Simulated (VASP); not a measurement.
# CaC2 (P-1) in VASP: single point with r2SCAN

Aim: the single point of CaC2 with r2SCAN.

Everything below comes from runs of VASP 6.6.1. Logs are shortened: lines on timing, memory, paths and dates and some standing lists are left out, and cuts for length are marked.

## (1) The cell of the first run

The typed cell holds 12 atoms: a = 7.070 Å, b = 7.416 Å, c = 3.898 Å, α = 90.79°, β = 85.57°, γ = 108.84°.

## (2) Single point, r2SCAN

The input, POSCAR:

```
CaC2
1.0
    4.0713588645      5.7800716458     -0.0180057660
    4.3595209933     -5.9997094409     -0.0310064807
    0.1888669159      0.2233566172     -3.8872573816
C Ca
8 4
Direct
    0.3184066072      0.0593227731      0.8236425947
    0.6815933928      0.9406772269      0.1763574053
    0.1815912914      0.9406872323      0.6763505908
    0.8184087086      0.0593127677      0.3236494092
    0.7919690648      0.4408639672      0.7846614157
    0.2080309352      0.5591360328      0.2153385843
    0.7080096157      0.5591216439      0.7153209409
    0.2919903843      0.4408783561      0.2846790591
    0.5366089686      0.2500867341      0.2857814409
    0.4633910314      0.7499132659      0.7142185591
    0.9633772326      0.7498944766      0.2142560825
    0.0366227674      0.2501055234      0.7857439175
```

The input, INCAR.step1:

```
SYSTEM = CaC2
  ALGO = Normal
  EDIFF = 1E-4
  ENCUT = 520
  GGA = PE
  ISMEAR = -1
  LASPH = .TRUE.
  LCHARG = .FALSE.
  LREAL = .FALSE.
  LWAVE = .TRUE.
  NBANDS = 48
  NELM = 100
  PREC = Accurate
  SIGMA = 0.1
```

The input, INCAR.step2:

```
SYSTEM = CaC2
  ALGO = Normal
  EDIFF = 1E-6
  ENCUT = 520
  ISIF = 2
  ISMEAR = -1
  ISTART = 1
  LASPH = .TRUE.
  LCHARG = .FALSE.
  LMIXTAU = .TRUE.
  LREAL = .FALSE.
  LWAVE = .FALSE.
  METAGGA = R2SCAN
  NBANDS = 48
  NELM = 100
  PREC = Accurate
  SIGMA = 0.1
```

The input, KPOINTS:

```
Automatic mesh
0
Gamma
  3 3 5
  0 0.5 0
```

Potentials or basis: VASP PAW PBE potentials, release 64 (C, Ca_sv).

Command:

```
> cat potpaw_PBE.64/C/POTCAR potpaw_PBE.64/Ca_sv/POTCAR > POTCAR
> cp INCAR.step1 INCAR
> mpirun -np 1 vasp_std > vasp.out
> cp INCAR.step2 INCAR
> mpirun -np 1 vasp_std > vasp.out
```

OUTCAR:

```text
SYSTEM = CaC2
   EDIFF = 1E-6
   ENCUT = 520
   ISIF = 2
   ISMEAR = -1
   ISTART = 1
   LASPH = .TRUE.
   LREAL = .FALSE.
   METAGGA = R2SCAN
   NELM = 100
   PREC = Accurate

 ion  position               nearest neighbor table
   1  0.318  0.059  0.824-   3 1.25   9 2.56
   2  0.682  0.941  0.176-   4 1.25  10 2.56
   3  0.182  0.941  0.676-   1 1.25  11 2.56
   4  0.818  0.059  0.324-   2 1.25  12 2.56
   5  0.792  0.441  0.785-   7 1.25  12 2.56
   6  0.208  0.559  0.215-   8 1.25  11 2.56
   7  0.708  0.559  0.715-   5 1.25  10 2.56
   8  0.292  0.441  0.285-   6 1.25   9 2.56
   9  0.537  0.250  0.286-   8 2.56   1 2.56
  10  0.463  0.750  0.714-   7 2.56   2 2.56
  11  0.963  0.750  0.214-   6 2.56   3 2.56
  12  0.037  0.250  0.786-   5 2.56   4 2.56

  LATTYP: Found a triclinic cell.
 ALAT       =     7.0700435247
 B/A-ratio  =     1.1786592158
 C/A-ratio  =     1.5812450158
 COS(alpha) =     0.0014781963
 COS(beta)  =     0.3643323005
 COS(gamma) =     0.8845741296

  Lattice vectors:

 A1 = (  -4.0713588645,  -5.7800716458,   0.0180057660)
 A2 = (  -4.2602257804,  -6.0034282630,   3.9052631476)
 A3 = (  -8.0531460260,   0.6663510295,  -7.7255025165)

Analysis of symmetry for initial positions (statically):
=====================================================================
 Subroutine PRICEL returns:
 Original cell was already a primitive cell.

 Routine SETGRP: Setting up the symmetry group for a
 triclinic supercell.

 Subroutine GETGRP returns: Found  2 space group operations
 (whereof  2 operations were pure point group operations)
 out of a pool of  2 trial point group operations.

The static configuration has the point symmetry S_2 .

Analysis of symmetry for dynamics (positions and initial velocities):
=====================================================================
 Subroutine PRICEL returns:
 Original cell was already a primitive cell.

 Routine SETGRP: Setting up the symmetry group for a
 triclinic supercell.

 Subroutine GETGRP returns: Found  2 space group operations
 (whereof  2 operations were pure point group operations)
 out of a pool of  2 trial point group operations.

The dynamic configuration has the point symmetry S_2 .

 Subroutine INISYM returns: Found  2 space group operations
 (whereof  2 operations are pure point group operations),
 and found     1 'primitive' translations

----------------------------------------------------------------------------------------

                                     Primitive cell

  volume of cell :     192.8628

  direct lattice vectors                    reciprocal lattice vectors
     4.071358864  5.780071646 -0.018005766     0.120963414  0.087838224  0.010924215
     4.359520993 -5.999709441 -0.031006481     0.116479730 -0.082042886  0.000945228
     0.188866916  0.223356617 -3.887257382    -0.001489396  0.000247544 -0.257308922

  length of vectors
     7.070043525  7.416393872  3.898246893     0.149890092  0.142476160  0.257313352

  position of ions in fractional coordinates (direct lattice)
     0.318406607  0.059322773  0.823642595
     0.681593393  0.940677227  0.176357405
     0.181591291  0.940687232  0.676350591
     0.818408709  0.059312768  0.323649409
     0.791969065  0.440863967  0.784661416
     0.208030935  0.559136033  0.215338584
     0.708009616  0.559121644  0.715320941
     0.291990384  0.440878356  0.284679059
     0.536608969  0.250086734  0.285781441
     0.463391031  0.749913266  0.714218559
     0.963377233  0.749894477  0.214256083
     0.036622767  0.250105523  0.785743917

  ion indices of the primitive-cell ions
   primitive index   ion index
                 1           1
                 2           2
                 3           3
                 4           4
                 5           5
                 6           6
                 7           7
                 8           8
                 9           9
                10          10
                11          11
                12          12

----------------------------------------------------------------------------------------

 KPOINTS: Automatic mesh

Automatic generation of k-mesh.
 Grid dimensions read from file:
 generate k-points for:    3    3    5

 Generating k-lattice:

  Cartesian coordinates                     Fractional coordinates (reciprocal lattice)
     0.040321138  0.029279408  0.003641405     0.333333333 -0.000000000 -0.000000000
     0.038826577 -0.027347629  0.000315076     0.000000000  0.333333333  0.000000000
    -0.000297879  0.000049509 -0.051461784    -0.000000000 -0.000000000  0.200000000

  Length of vectors
     0.049963364  0.047492053  0.051462670

  Shift w.r.t. Gamma in fractional coordinates (k-lattice)
     0.000000000  0.500000000  0.000000000

 Subroutine IBZKPT returns following result:
 ===========================================

 Found     23 irreducible k-points:

 Following reciprocal coordinates:
            Coordinates               Weight
  0.000000  0.166667 -0.000000      2.000000
  0.333333  0.166667 -0.000000      2.000000
 -0.333333  0.166667  0.000000      2.000000
  0.000000  0.500000  0.000000      1.000000
  0.333333  0.500000 -0.000000      2.000000
 -0.000000  0.166667  0.200000      2.000000
[... 15 lines left out ...]
  0.333333 -0.166667  0.400000      2.000000
 -0.333333 -0.166667  0.400000      2.000000
   k-points           NKPTS =     23   k-points in BZ     NKDIM =     23   number of bands    NBANDS=     48
   number of dos      NEDOS =    301   number of ions     NIONS =     12
   total plane-waves  NPLWV =  90720
   dimension x,y,z NGX =    54 NGY =   56 NGZ =   30
   dimension x,y,z NGXF=   108 NGYF=  112 NGZF=   60
   ions per type =               8   4
   NGX,Y,Z   is equivalent  to a cutoff of  12.70, 12.55, 12.79 a.u.
   NGXF,Y,Z  is equivalent  to a cutoff of  25.40, 25.11, 25.59 a.u.
 SYSTEM =  CaC2
   PREC   = accura    normal or accurate (medium, high low for compatibility)
   ISTART =      1    job   : 0-new  1-cont  2-samecut
   ICHARG =      0    charge: 1-file 2-atom 10-const
   ISPIN  =      1    spin polarized calculation?
   LNONCOLLINEAR =      F non collinear calculations
   LSORBIT =      F    spin-orbit coupling
   LASPH  =      T    aspherical Exc in radial PAW
   ENCUT  =  520.0 eV  38.22 Ry    6.18 a.u.  13.15 13.79  7.25*2*pi/ulx,y,z
   NELM   =    100;   NELMIN=  2; NELMDL=  0     # of ELM steps
   EDIFF  = 0.1E-05   stopping-criterion for ELM
   LREAL  =      F    real-space projection
   EDIFFG = 0.1E-04   stopping-criterion for IOM
   NSW    =      0    number of steps for IOM
   IBRION =     -1    ionic relax: 0-MD 1-quasi-New 2-CG
   NFREE  =      0    steps in history (QN), initial steepest desc. (CG)
   ISIF   =      2    stress and relaxation
   ISYM   =      2    0-nonsym 1-usesym 2-fastsym
   POTIM  = 0.5000    time-step for ionic-motion
   TEBEG  =    0.0;   TEEND  =   0.0 temperature during run
   PSTRESS=    0.0 pullay stress
   NELECT =      72.0000    total number of electrons
   NUPDOWN=      -1.0000    fix difference up-down
   EMIN   =  10.00;   EMAX   =-10.00  energy-range for DOS
   EFERMI =   0.00;   METHOD = LEGACY
   ISMEAR =    -1;   SIGMA  =   0.10  broadening in eV -4-tet -1-fermi 0-gaus
   EFERMI_NEDOS =   21; number of points for ismear=-14 and -15
   IALGO  =     38    algorithm
   IMIX   =      4    mixing-type and parameters
     AMIX     =   0.40;   BMIX     =  1.00
     AMIX_MAG =   1.60;   BMIX_MAG =  1.00
  volume/ion in A,a.u.               =      16.07       108.46
  Fermi-wavevector in a.u.,A,eV,Ry     =   1.178789  2.227589 18.905897  1.389544
  Thomas-Fermi vector in A             =   2.315112
   LORBIT       =      0    0 simple, 1 ext, 2 COOP (PROOUT), +10 PAW based schemes
   METAGGA = R2SCAN    functional components
   LHFCALC =     F    Hartree Fock is set to
   AEXX    =    0.0000 exact exchange contribution
   IVDW    =     0    specifies the selected vdW correction
   LEPSILON=     F    determine dielectric tensor
   LRPA    =     F    only Hartree local field effects (RPA)
 non-spin polarized calculation
  energy-cutoff  :      520.00
  volume of cell :      192.86
 maximum number of plane-waves:      5214
 NGX is ok and might be reduce to    54
   NGX = 27   NGY = 27   NGZ = 15

 number of electron      71.9999995 magnetization

 Free energy of the ion-electron system (eV)
  ---------------------------------------------------
  ext. energy  EPLUGINS =         0.00000000
  ---------------------------------------------------
  free energy    TOTEN  =      -109.35066295 eV

  energy without entropy =     -109.35066056  energy(sigma->0) =     -109.35066175

 E-fermi :   2.0447     XC(G=0):  -9.8810

 val. band max:        0.6939725363   @ k =  -0.3333  -0.1667   0.2000
 cond. band min:       3.2123279865   @ k =  -0.3333   0.5000   0.4000
 fundamental gap:      2.5183554502
 Fermi energy:         2.0446879374

 k-point     1 :       0.0000    0.1667   -0.0000
  band No.  band energies     occupation
      1     -39.2738      2.00000
      2     -39.2673      2.00000
      3     -39.2640      2.00000
      4     -39.2614      2.00000
      5     -19.5449      2.00000
      6     -19.5346      2.00000
[... 40 lines left out ...]
     47       7.8371      0.00000
     48       8.0187      0.00000

 k-point     2 :       0.3333    0.1667   -0.0000
  band No.  band energies     occupation
      1     -39.2707      2.00000
      2     -39.2672      2.00000
      3     -39.2665      2.00000
      4     -39.2622      2.00000
      5     -19.5137      2.00000
      6     -19.5125      2.00000
[... 40 lines left out ...]
     47       7.8367      0.00000
     48       7.9403      0.00000

 k-point     3 :      -0.3333    0.1667    0.0000
  band No.  band energies     occupation
      1     -39.2720      2.00000
      2     -39.2656      2.00000
      3     -39.2652      2.00000
      4     -39.2638      2.00000
      5     -19.5393      2.00000
      6     -19.5108      2.00000
[... 40 lines left out ...]
     47       7.7542      0.00000
     48       7.9897      0.00000

 k-point     4 :       0.0000    0.5000    0.0000
  band No.  band energies     occupation
      1     -39.2706      2.00000
      2     -39.2706      2.00000
      3     -39.2647      2.00000
      4     -39.2608      2.00000
      5     -19.5192      2.00000
      6     -19.5019      2.00000
[... 907 lines left out ...]
     47       8.1722      0.00000
     48       8.2687      0.00000

 k-point    22 :       0.3333   -0.1667    0.4000
  band No.  band energies     occupation
      1     -39.2657      2.00000
      2     -39.2613      2.00000
      3     -39.2605      2.00000
      4     -39.2590      2.00000
      5     -19.5197      2.00000
      6     -19.5187      2.00000
[... 40 lines left out ...]
     47       8.1921      0.00000
     48       8.3572      0.00000

 k-point    23 :      -0.3333   -0.1667    0.4000
  band No.  band energies     occupation
      1     -39.2643      2.00000
      2     -39.2615      2.00000
      3     -39.2605      2.00000
      4     -39.2603      2.00000
      5     -19.5115      2.00000
      6     -19.5112      2.00000
[... 40 lines left out ...]
     47       8.1257      0.00000
     48       8.3187      0.00000

------------------------ aborting loop because EDIFF is reached ----------------------------------------

  FORCE on cell =-STRESS in cart. coord.  units (eV):
  Direction    XX          YY          ZZ          XY          YZ          ZX
  --------------------------------------------------------------------------------------
  -------------------------------------------------------------------------------------
  Total        0.7064995      0.8164739      0.4849441      0.0025117     -0.1180747     -0.2127134
  in kB        5.8691341      6.7827287      4.0285972      0.0208653     -0.9808867     -1.7670836
  external PRESSURE =       5.5601533 kB  Pullay stress =       0.0000000 kB

 VOLUME and BASIS-vectors are now :
 -----------------------------------------------------------------------------
  energy-cutoff  :      520.00
  volume of cell :      192.86
      direct lattice vectors                 reciprocal lattice vectors
     4.071358864  5.780071646 -0.018005766     0.120963414  0.087838224  0.010924215
     4.359520993 -5.999709441 -0.031006481     0.116479730 -0.082042886  0.000945228
     0.188866916  0.223356617 -3.887257382    -0.001489396  0.000247544 -0.257308922

 POSITION                                       TOTAL-FORCE (eV/Angst)
 -----------------------------------------------------------------------------------
      1.71053      1.66846     -3.20928         0.139047      0.012305     -0.076972
      6.90922     -1.66474     -0.72699        -0.139047     -0.012305      0.076972
      4.96801     -4.44317     -2.66159        -0.139411     -0.012152      0.076657
      3.65174      4.44689     -1.27468         0.139411      0.012152     -0.076657
      5.29454      2.10784     -3.07811        -0.019741      0.153574     -0.031007
      3.32520     -2.10412     -0.85816         0.019741     -0.153574      0.031007
      5.45516      0.89755     -2.81072         0.020128     -0.153424      0.030662
      3.16458     -0.89383     -1.12555        -0.020128      0.153424     -0.030662
      3.32896      1.66502     -1.12832         0.010174      0.013428     -0.009576
      5.29079     -1.66130     -2.80795        -0.010174     -0.013428      0.009576
      7.23190      1.11710     -0.87347        -0.009687     -0.013448      0.010359
      1.38785     -1.11338     -3.06280         0.009687      0.013448     -0.010359
 -----------------------------------------------------------------------------------
    total drift:                                0.000000     -0.000000      0.000000

  FREE ENERGIE OF THE ION-ELECTRON SYSTEM (eV)
  ---------------------------------------------------
  free  energy   TOTEN  =      -109.3506629474 eV

  energy  without entropy=     -109.3506605565  energy(sigma->0) =     -109.35066175
```

Wall time 8.2 min (1 thread of Intel Xeon Platinum 8559C (Emerald Rapids), shared host); peak memory 0.41 GiB.

Results:

```
Free energy            : -109.3507 eV
Pressure               : 0.6 GPa
Largest force          : 0.160 eV/Å
Band gap on the k mesh : 2.52 eV
```

Forces on the atoms (eV/Å):
```
C    0.139  0.012 -0.077
C   -0.139 -0.012  0.077
C   -0.139 -0.012  0.077
C    0.139  0.012 -0.077
C   -0.020  0.154 -0.031
C    0.020 -0.154  0.031
C    0.020 -0.153  0.031
C   -0.020  0.153 -0.031
Ca   0.010  0.013 -0.010
Ca  -0.010 -0.013  0.010
Ca  -0.010 -0.013  0.010
Ca   0.010  0.013 -0.010
```

Caveat: the PAW data sets were made with another functional, which shifts forces and pressure a little; a shifted mesh leaves out Γ, where band edges can lie.
